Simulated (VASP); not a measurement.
**LuPd: single point with PBEsol**

Crystal: LuPd.

```xyz
2
Lattice="3.3899 0.0000 0.0000 0.0000 3.3899 0.0000 0.0000 0.0000 3.3899" Properties=species:S:1:pos:R:3 pbc="T T T"
Lu    0.0000    0.0000    0.0000
Pd    1.6950    1.6950    1.6950
```

- Program: VASP 6.6.1
- Task: single point
- Functional: PBEsol
- Potentials or basis: VASP PAW PBE potentials, release 64 (Lu, Pd)
- Cutoff: 520 eV
- k mesh: 12 × 12 × 12
- Occupations: gaussian, width 0.1 eV
- Spin: no spin polarisation
- Dipole correction: no
- Further INCAR settings: ALGO = Normal; EDIFF = 1e-06; NBANDS = 24

| Property | Result |
| --- | --- |
| Pressure | 0.2 GPa |
| Band gap on the k mesh | zero (an odd number of electrons rules out a gap without spin polarisation) |

Levels at points of the mesh, in eV from the Fermi level:
| k point | band 13 | band 14 | band 15 | band 16 | band 17 | band 18 | band 19 | band 20 | band 21 | band 22 |
| --- | --- | --- | --- | --- | --- | --- | --- | --- | --- | --- |
| (0.00, 0.00, 0.00) | -4.68 | -4.68 | -2.95 | -2.95 | -2.95 | 1.69 | 1.69 | 5.95 | 5.95 | 5.95 |
| (0.50, 0.00, 0.00) | -3.76 | -3.71 | -3.05 | -3.05 | -2.61 | -0.88 | 0.35 | 2.27 | 2.27 | 5.28 |
| (0.50, 0.50, 0.00) | -4.73 | -3.69 | -3.69 | -2.13 | -0.81 | 0.90 | 0.90 | 2.15 | 5.05 | 5.05 |
| (0.50, 0.50, 0.50) | -3.74 | -3.74 | -2.10 | -2.10 | -1.28 | -1.28 | -1.28 | 4.48 | 7.19 | 7.19 |

It took 35 s on 1 thread of Intel(R) Xeon(R) 6975P-C (Granite Rapids) (shared host), peak memory 0.23 GiB.

Caveat: the PAW data sets were made with another functional, which shifts forces and pressure a little; spin-orbit coupling is left out, which moves the levels of the heavy elements.
